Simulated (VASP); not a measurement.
# VSe2 with rev-vdW-DF2 + U: from relaxation to properties, part 3 of 9

What structure does VSe2 take at this level, and what are its properties? The start is a cell from a database of measured crystal structures.

VASP 6.6.1, plane waves and PAW; the level of theory is named at each step.

So far, largest spin moment in the PAW sphere (μB): step 2 (magnetic order: ferromagnetic) 1.32; step 3 (magnetic order: antiferromagnetic, q = (0, 0, 1/2)) 1.31.

The database entry behind the starting cell differs from later determinations by our own check (c about 0.5 % long), so it need not match the best structure at ambient conditions.

## 4. Magnetic order: antiferromagnetic, q = (1/2, 1/2, 1/2)

Level of this step: rev-vdW-DF2, DFT+U (V d 4 eV), spin-polarised from an antiferromagnetic start; plane waves and PAW (V_sv, Se) (VASP).

Next, a pattern with opposite moments, which needs a doubled cell; q is given in the reciprocal vectors of the primitive cell.

The input, INCAR:

```
SYSTEM = VSe2
PREC = Accurate
ENCUT = 400
EDIFF = 1E-06
NELM = 100
ISMEAR = 0
SIGMA = 0.05
LREAL = .FALSE.
ALGO = Normal
GGA = MK
AGGAC = 0
LUSE_VDW = .TRUE.
PARAM1 = 0.1234
PARAM2 = 0.711357
ZAB_VDW = -1.8867
LASPH = .TRUE.
NBANDS = 34
ISPIN = 2
MAGMOM = 2 -2 0 0 0 0
LDAU = .TRUE.
LDAUTYPE = 2
LDAUL = 2 -1
LDAUU = 4 0
LDAUJ = 0 0
LDAUPRINT = 1
LMAXMIX = 4
LORBIT = 11
LWAVE = .FALSE.
LCHARG = .FALSE.
KPAR = 8
ISIF = 2
```

The input, POSCAR:

```
VSe2
1.0
    6.7100000000      0.0000000000      0.0000000000
    1.6775000000      2.9055152297      0.0000000000
    3.3550000000      0.0000000000      6.1340000000
V Se
2 4
Direct
    0.0000000000      0.0000000000      0.0000000000
    0.5000000000      0.0000000000      0.0000000000
    0.7083333333      0.6666666667      0.2500000000
    0.2083333333      0.6666666667      0.2500000000
    0.7916666667      0.3333333333      0.7500000000
    0.2916666667      0.3333333333      0.7500000000
```

The input, KPOINTS:

```
Automatic mesh
0
Gamma
8 8 8
0 0 0
```

PAW data sets: V_sv and Se (PBE family, release 64).

Started as:

```
> mpirun -np 8 vasp_std
```

Log:

```text
[... set-up lines as in an earlier step ...]
 entering main loop
       N       E                     dE             d eps       ncg     rms          rms(c)
DAV:   1     0.452493277387E+03    0.45249E+03   -0.22120E+04 23296   0.116E+03
DAV:   2     0.130771777917E+02   -0.43942E+03   -0.41960E+03 22920   0.356E+02
DAV:   3    -0.224151818513E+02   -0.35492E+02   -0.34213E+02 25772   0.920E+01
DAV:   4    -0.233431245815E+02   -0.92794E+00   -0.92247E+00 24090   0.137E+01
DAV:   5    -0.233534585231E+02   -0.10334E-01   -0.10328E-01 24102   0.165E+00    0.304E+01
DAV:   6    -0.271371707773E+02   -0.37837E+01   -0.53137E+01 24560   0.612E+01    0.350E+01
DAV:   7    -0.183125288623E+02    0.88246E+01   -0.62596E+01 23628   0.657E+01    0.126E+01
DAV:   8    -0.175328428653E+02    0.77969E+00   -0.63143E+00 21320   0.131E+01    0.577E+00
DAV:   9    -0.175585487537E+02   -0.25706E-01   -0.14147E+00 22224   0.585E+00    0.281E+00
DAV:  10    -0.177305922513E+02   -0.17204E+00   -0.57423E-01 23190   0.327E+00    0.201E+00
DAV:  11    -0.178072799424E+02   -0.76688E-01   -0.14385E-01 23074   0.246E+00    0.114E+00
DAV:  12    -0.178308940387E+02   -0.23614E-01   -0.46144E-02 22968   0.144E+00    0.875E-01
DAV:  13    -0.178627964802E+02   -0.31902E-01   -0.51218E-02 23866   0.144E+00    0.479E-01
DAV:  14    -0.178691662121E+02   -0.63697E-02   -0.13900E-02 21330   0.721E-01    0.308E-01
DAV:  15    -0.178700121640E+02   -0.84595E-03   -0.13740E-03 23302   0.289E-01    0.144E-01
DAV:  16    -0.178701735166E+02   -0.16135E-03   -0.18448E-03 23476   0.322E-01    0.139E-01
DAV:  17    -0.178708590890E+02   -0.68557E-03   -0.87358E-04 25326   0.283E-01    0.541E-02
DAV:  18    -0.178709120093E+02   -0.52920E-04   -0.15561E-04 24406   0.669E-02    0.351E-02
DAV:  19    -0.178709244966E+02   -0.12487E-04   -0.76160E-05 21266   0.451E-02    0.225E-02
DAV:  20    -0.178709316068E+02   -0.71101E-05   -0.26575E-05 21598   0.289E-02    0.151E-02
DAV:  21    -0.178709342852E+02   -0.26784E-05   -0.13421E-05 20810   0.194E-02    0.864E-03
DAV:  22    -0.178709338409E+02    0.44423E-06   -0.10035E-05 20042   0.182E-02    0.742E-03
DAV:  23    -0.178709343468E+02   -0.50589E-06   -0.18860E-05 21098   0.217E-02    0.791E-03
DAV:  24    -0.178709437221E+02   -0.93752E-05   -0.34673E-05 22252   0.305E-02    0.365E-03
DAV:  25    -0.178709454491E+02   -0.17270E-05   -0.12129E-05 17596   0.164E-02    0.258E-03
DAV:  26    -0.178709449568E+02    0.49227E-06   -0.20664E-06 12664   0.741E-03
   1 F= -.17870945E+02 E0= -.17870653E+02  d E =-.583277E-03  mag=    -0.0000
```

Elapsed: 7.1 min, on 8 MPI ranks of AMD EPYC 7R43, shared host; peak memory 7.7 GiB.

OUTCAR, selected parts (step 4):

```text
  LATTYP: Found a body centered orthorhombic cell.
 ALAT       =     3.3550000000
 B/A-ratio  =     1.7320508076
 C/A-ratio  =     3.6566318927

 Subroutine GETGRP returns: Found  4 space group operations
 (whereof  4 operations were pure point group operations)

The static configuration has the point symmetry C_2h.

 Found    150 irreducible k-points:

   k-points           NKPTS =    150   k-points in BZ     NKDIM =    150   number of bands    NBANDS=     34

   dimension x,y,z NGX =    48 NGY =   24 NGZ =   48
   dimension x,y,z NGXF=    96 NGYF=   48 NGZF=   96

   ENCUT  =  400.0 eV  29.40 Ry    5.42 a.u.  10.94  5.47 11.40*2*pi/ulx,y,z

   NELECT =      50.0000    total number of electrons

atom =   1  type =  1  l = 2

 onsite density matrix

spin component  1

  0.3555 -0.0528  0.1645 -0.0010 -0.0639
 -0.0528  0.3660 -0.0573 -0.0307 -0.0620
  0.1645 -0.0573  0.7423  0.0992 -0.0950
 -0.0010 -0.0307  0.0992  0.4015 -0.0528
 -0.0639 -0.0620 -0.0950 -0.0528  0.2817

spin component  2

  0.1510  0.0058 -0.0111 -0.1007 -0.0028
  0.0058  0.2555 -0.0025  0.0198 -0.0940
 -0.0111 -0.0025  0.0591  0.0044  0.0064
 -0.1007  0.0198  0.0044  0.2326  0.0058
 -0.0028 -0.0940  0.0064  0.0058  0.1477

 occupancies and eigenvectors

  o =  0.0559  v =  0.0000  0.0000  0.0000  0.0000  0.0000 -0.2515  0.0769 -0.9444 -0.1333  0.1452      0.0000  0.0000  0.0000  0.0000  0.0000  0.0000  0.0000  0.0000  0.0000  0.0000
  o =  0.0799  v =  0.0000  0.0000  0.0000  0.0000  0.0000  0.6546 -0.2842 -0.3251  0.4922 -0.3779      0.0000  0.0000  0.0000  0.0000  0.0000  0.0000  0.0000  0.0000  0.0000  0.0000
  o =  0.0975  v =  0.0000  0.0000  0.0000  0.0000  0.0000  0.4408  0.4087  0.0000  0.2360  0.7635      0.0000  0.0000  0.0000  0.0000  0.0000  0.0000  0.0000  0.0000  0.0000  0.0000
  o =  0.1906  v = -0.4313 -0.4382  0.0000 -0.2530 -0.7470  0.0000  0.0000  0.0000  0.0000  0.0000      0.0000  0.0000  0.0000  0.0000  0.0000  0.0000  0.0000  0.0000  0.0000  0.0000
  o =  0.2970  v =  0.0000  0.0000  0.0000  0.0000  0.0000 -0.5082 -0.4041  0.0488  0.7000  0.2934      0.0000  0.0000  0.0000  0.0000  0.0000  0.0000  0.0000  0.0000  0.0000  0.0000
  o =  0.3050  v =  0.7581 -0.1052 -0.4353  0.1823 -0.4377  0.0000  0.0000  0.0000  0.0000  0.0000      0.0000  0.0000  0.0000  0.0000  0.0000  0.0000  0.0000  0.0000  0.0000  0.0000
  o =  0.3155  v =  0.0000  0.0000  0.0000  0.0000  0.0000  0.2360 -0.7635  0.0000 -0.4408  0.4087      0.0000  0.0000  0.0000  0.0000  0.0000  0.0000  0.0000  0.0000  0.0000  0.0000
  o =  0.3922  v = -0.2592 -0.4715 -0.1460  0.8166  0.1497  0.0000  0.0000  0.0000  0.0000  0.0000      0.0000  0.0000  0.0000  0.0000  0.0000  0.0000  0.0000  0.0000  0.0000  0.0000
  o =  0.4025  v =  0.2530 -0.7470 -0.0000 -0.4313  0.4382  0.0000  0.0000  0.0000  0.0000  0.0000      0.0000  0.0000  0.0000  0.0000  0.0000  0.0000  0.0000  0.0000  0.0000  0.0000
  o =  0.8568  v = -0.3289  0.1290 -0.8884 -0.2235  0.1899  0.0000  0.0000  0.0000  0.0000  0.0000      0.0000  0.0000  0.0000  0.0000  0.0000  0.0000  0.0000  0.0000  0.0000  0.0000

atom =   2  type =  1  l = 2

 onsite density matrix

spin component  1

spin component  2

 occupancies and eigenvectors

  o =  0.0559  v = -0.2515  0.0769 -0.9444 -0.1333  0.1452  0.0000  0.0000  0.0000  0.0000  0.0000      0.0000  0.0000  0.0000  0.0000  0.0000  0.0000  0.0000  0.0000  0.0000  0.0000
  o =  0.0799  v =  0.6546 -0.2842 -0.3251  0.4922 -0.3779  0.0000  0.0000  0.0000  0.0000  0.0000      0.0000  0.0000  0.0000  0.0000  0.0000  0.0000  0.0000  0.0000  0.0000  0.0000
  o =  0.0975  v =  0.4408  0.4087  0.0000  0.2360  0.7635  0.0000  0.0000  0.0000  0.0000  0.0000      0.0000  0.0000  0.0000  0.0000  0.0000  0.0000  0.0000  0.0000  0.0000  0.0000
  o =  0.1906  v =  0.0000  0.0000  0.0000  0.0000  0.0000 -0.4313 -0.4382  0.0000 -0.2530 -0.7470      0.0000  0.0000  0.0000  0.0000  0.0000  0.0000  0.0000  0.0000  0.0000  0.0000
  o =  0.2970  v = -0.5082 -0.4041  0.0488  0.7000  0.2934  0.0000  0.0000  0.0000  0.0000  0.0000      0.0000  0.0000  0.0000  0.0000  0.0000  0.0000  0.0000  0.0000  0.0000  0.0000
  o =  0.3050  v =  0.0000  0.0000  0.0000  0.0000  0.0000  0.7581 -0.1052 -0.4353  0.1823 -0.4377      0.0000  0.0000  0.0000  0.0000  0.0000  0.0000  0.0000  0.0000  0.0000  0.0000
  o =  0.3155  v =  0.2360 -0.7635  0.0000 -0.4408  0.4087  0.0000  0.0000  0.0000  0.0000  0.0000      0.0000  0.0000  0.0000  0.0000  0.0000  0.0000  0.0000  0.0000  0.0000  0.0000
  o =  0.3922  v =  0.0000  0.0000  0.0000  0.0000  0.0000 -0.2592 -0.4715 -0.1460  0.8166  0.1497      0.0000  0.0000  0.0000  0.0000  0.0000  0.0000  0.0000  0.0000  0.0000  0.0000
  o =  0.4025  v =  0.0000  0.0000  0.0000  0.0000  0.0000  0.2530 -0.7470 -0.0000 -0.4313  0.4382      0.0000  0.0000  0.0000  0.0000  0.0000  0.0000  0.0000  0.0000  0.0000  0.0000
  o =  0.8568  v =  0.0000  0.0000  0.0000  0.0000  0.0000 -0.3289  0.1290 -0.8884 -0.2235  0.1899      0.0000  0.0000  0.0000  0.0000  0.0000  0.0000  0.0000  0.0000  0.0000  0.0000

 E-fermi :   5.2931

 spin component 1
 k-point     1 :       0.0000    0.0000    0.0000
  band No.  band energies     occupation
    ...
     20       3.7924      1.00000
     21       3.8483      1.00000
     22       4.4232      1.00000
     23       4.6438      1.00000
     24       5.1005      1.00000
     25       5.6792      0.00000
     26       6.2353      0.00000
     27       6.2437      0.00000
     28       6.3716      0.00000
     29       6.9243      0.00000
    ...

 k-point     2 :       0.1250    0.0000    0.0000
  band No.  band energies     occupation
    ...
     20       3.4397      1.00000
     21       3.8793      1.00000
     22       4.3955      1.00000
     23       4.6882      1.00000
     24       5.0860      1.00000
     25       5.4723      0.00000
     26       5.8731      0.00000
     27       6.3234      0.00000
     28       6.4640      0.00000
     29       7.0170      0.00000
    ...

 k-point     3 :       0.1250    0.0000    0.1250
  band No.  band energies     occupation
    ...
     20       3.7137      1.00000
     21       3.9851      1.00000
     22       4.4195      1.00000
     23       4.6052      1.00000
     24       5.0707      1.00000
     25       5.4907      0.00000
     26       5.8371      0.00000
     27       6.3547      0.00000
     28       6.4388      0.00000
     29       6.9964      0.00000
    ...

 k-point     4 :       0.2500    0.0000    0.0000
  band No.  band energies     occupation
    ...
     21       3.7097      1.00000
     22       4.3340      1.00000
     23       4.5803      1.00000
     24       4.9190      1.00000
     25       5.0948      1.00000
     26       5.3701      0.01473
     27       6.4239      0.00000
     28       6.5113      0.00000
     29       7.2148      0.00000
     30       7.8541      0.00000
    ...

Total vdW correction in eV:      7.3880652

  Total        6.0812438      5.5429333      5.0932864     -0.4661905     -0.2768438      0.4800184
  in kB       81.4729697     74.2609994     68.2368906     -6.2457495     -3.7089923      6.4310078
  external PRESSURE =      74.6569532 kB  Pullay stress =       0.0000000 kB

  energy-cutoff  :      400.00
  volume of cell :      119.59
      direct lattice vectors                 reciprocal lattice vectors
     6.710000000  0.000000000  0.000000000     0.149031297 -0.086043259 -0.081512879
     1.677500000  2.905515230  0.000000000     0.000000000  0.344173037  0.000000000
     3.355000000  0.000000000  6.134000000     0.000000000  0.000000000  0.163025758

 POSITION                                       TOTAL-FORCE (eV/Angst)
 -----------------------------------------------------------------------------------
      0.00000      0.00000      0.00000         0.000000      0.000000      0.000000
      3.35500      0.00000      0.00000         0.000000      0.000000     -0.000000
      6.71000      1.93701      1.53350         0.054770     -0.031621      0.782523
      3.35500      1.93701      1.53350         0.054770     -0.031621      0.782523
      8.38750      0.96851      4.60050        -0.054770      0.031621     -0.782523
      5.03250      0.96851      4.60050        -0.054770      0.031621     -0.782523
 -----------------------------------------------------------------------------------
    total drift:                                0.000000     -0.000000      0.000000

  FREE ENERGIE OF THE ION-ELECTRON SYSTEM (eV)
  ---------------------------------------------------
  free  energy   TOTEN  =       -17.8709449568 eV

  energy  without entropy=      -17.8703616803  energy(sigma->0) =      -17.87065332

Total vdW correction in eV:      7.3880697

 total charge
# of ion       s       p       d       tot
------------------------------------------
    1        2.258   6.237   2.966  11.461
    2        2.258   6.237   2.966  11.461
    3        1.483   2.364   0.047   3.895
    4        1.483   2.364   0.047   3.895
    5        1.483   2.364   0.047   3.895
    6        1.483   2.364   0.047   3.895
--------------------------------------------------
tot         10.449  21.932   6.121  38.502

 magnetization (x)
# of ion       s       p       d       tot
------------------------------------------
    1        0.011   0.012   1.296   1.318
    2       -0.011  -0.012  -1.296  -1.318
    3       -0.001  -0.045   0.002  -0.044
    4        0.001   0.045  -0.002   0.044
    5        0.001   0.045  -0.002   0.044
    6       -0.001  -0.045   0.002  -0.044
--------------------------------------------------
tot          0.000   0.000   0.000   0.000

[... 6 further parts left out ...]
```

At this level the cell is under a pressure of 7.5 GPa, so at these settings it is away from equilibrium.

This step gave:

| Quantity | Value |
| --- | --- |
| SCF cycles | 26 |
| irreducible k-points | 150 |
| symmetry operations | 4 |
| free energy (TOTEN) | -17.87 eV |
| energy at zero smearing | -17.87 eV |
| Fermi energy | 5.293 eV |
| pressure | 7.466 GPa |

Spin moment in the PAW sphere by atom:

```
atom  spin moment in the PAW sphere (μB)
  V1                                1.32
  V2                               -1.32
 Se3                               -0.04
 Se4                                0.04
 Se5                                0.04
 Se6                               -0.04
```

Force by atom:

```
atom  x (eV/Å)  y (eV/Å)  z (eV/Å)   size
  V1     0.000     0.000     0.000  0.000
  V2     0.000     0.000     0.000  0.000
 Se3     0.055    -0.032     0.783  0.785
 Se4     0.055    -0.032     0.783  0.785
 Se5    -0.055     0.032    -0.783  0.785
 Se6    -0.055     0.032    -0.783  0.785
```

The energy lies -2.0 meV an atom from the first pattern. The run ends antiferromagnetic with a largest moment of 1.32 μB, and the mesh shows no gap.

[end of part 3 of 9]

[Lines on the potential files, build, host, timing and source positions are cut from VASP's logs without a mark.]

[Logs are printed without paths, hosts, clocks, repeated set-up lines and the standing remarks that a program may print on its own settings, such as how far it seeks lower states.]

[Hosts, paths, dates, database ids (printed as entryN), source tags and the programs' standing remarks are cut or masked in the printed files.]

[A measured line is paired with the nearest computed mode of its activity, which favours agreement.]

[In band tables of VASP the shares of atoms and orbitals are scaled to a sum of 1 inside the atoms' spheres.]
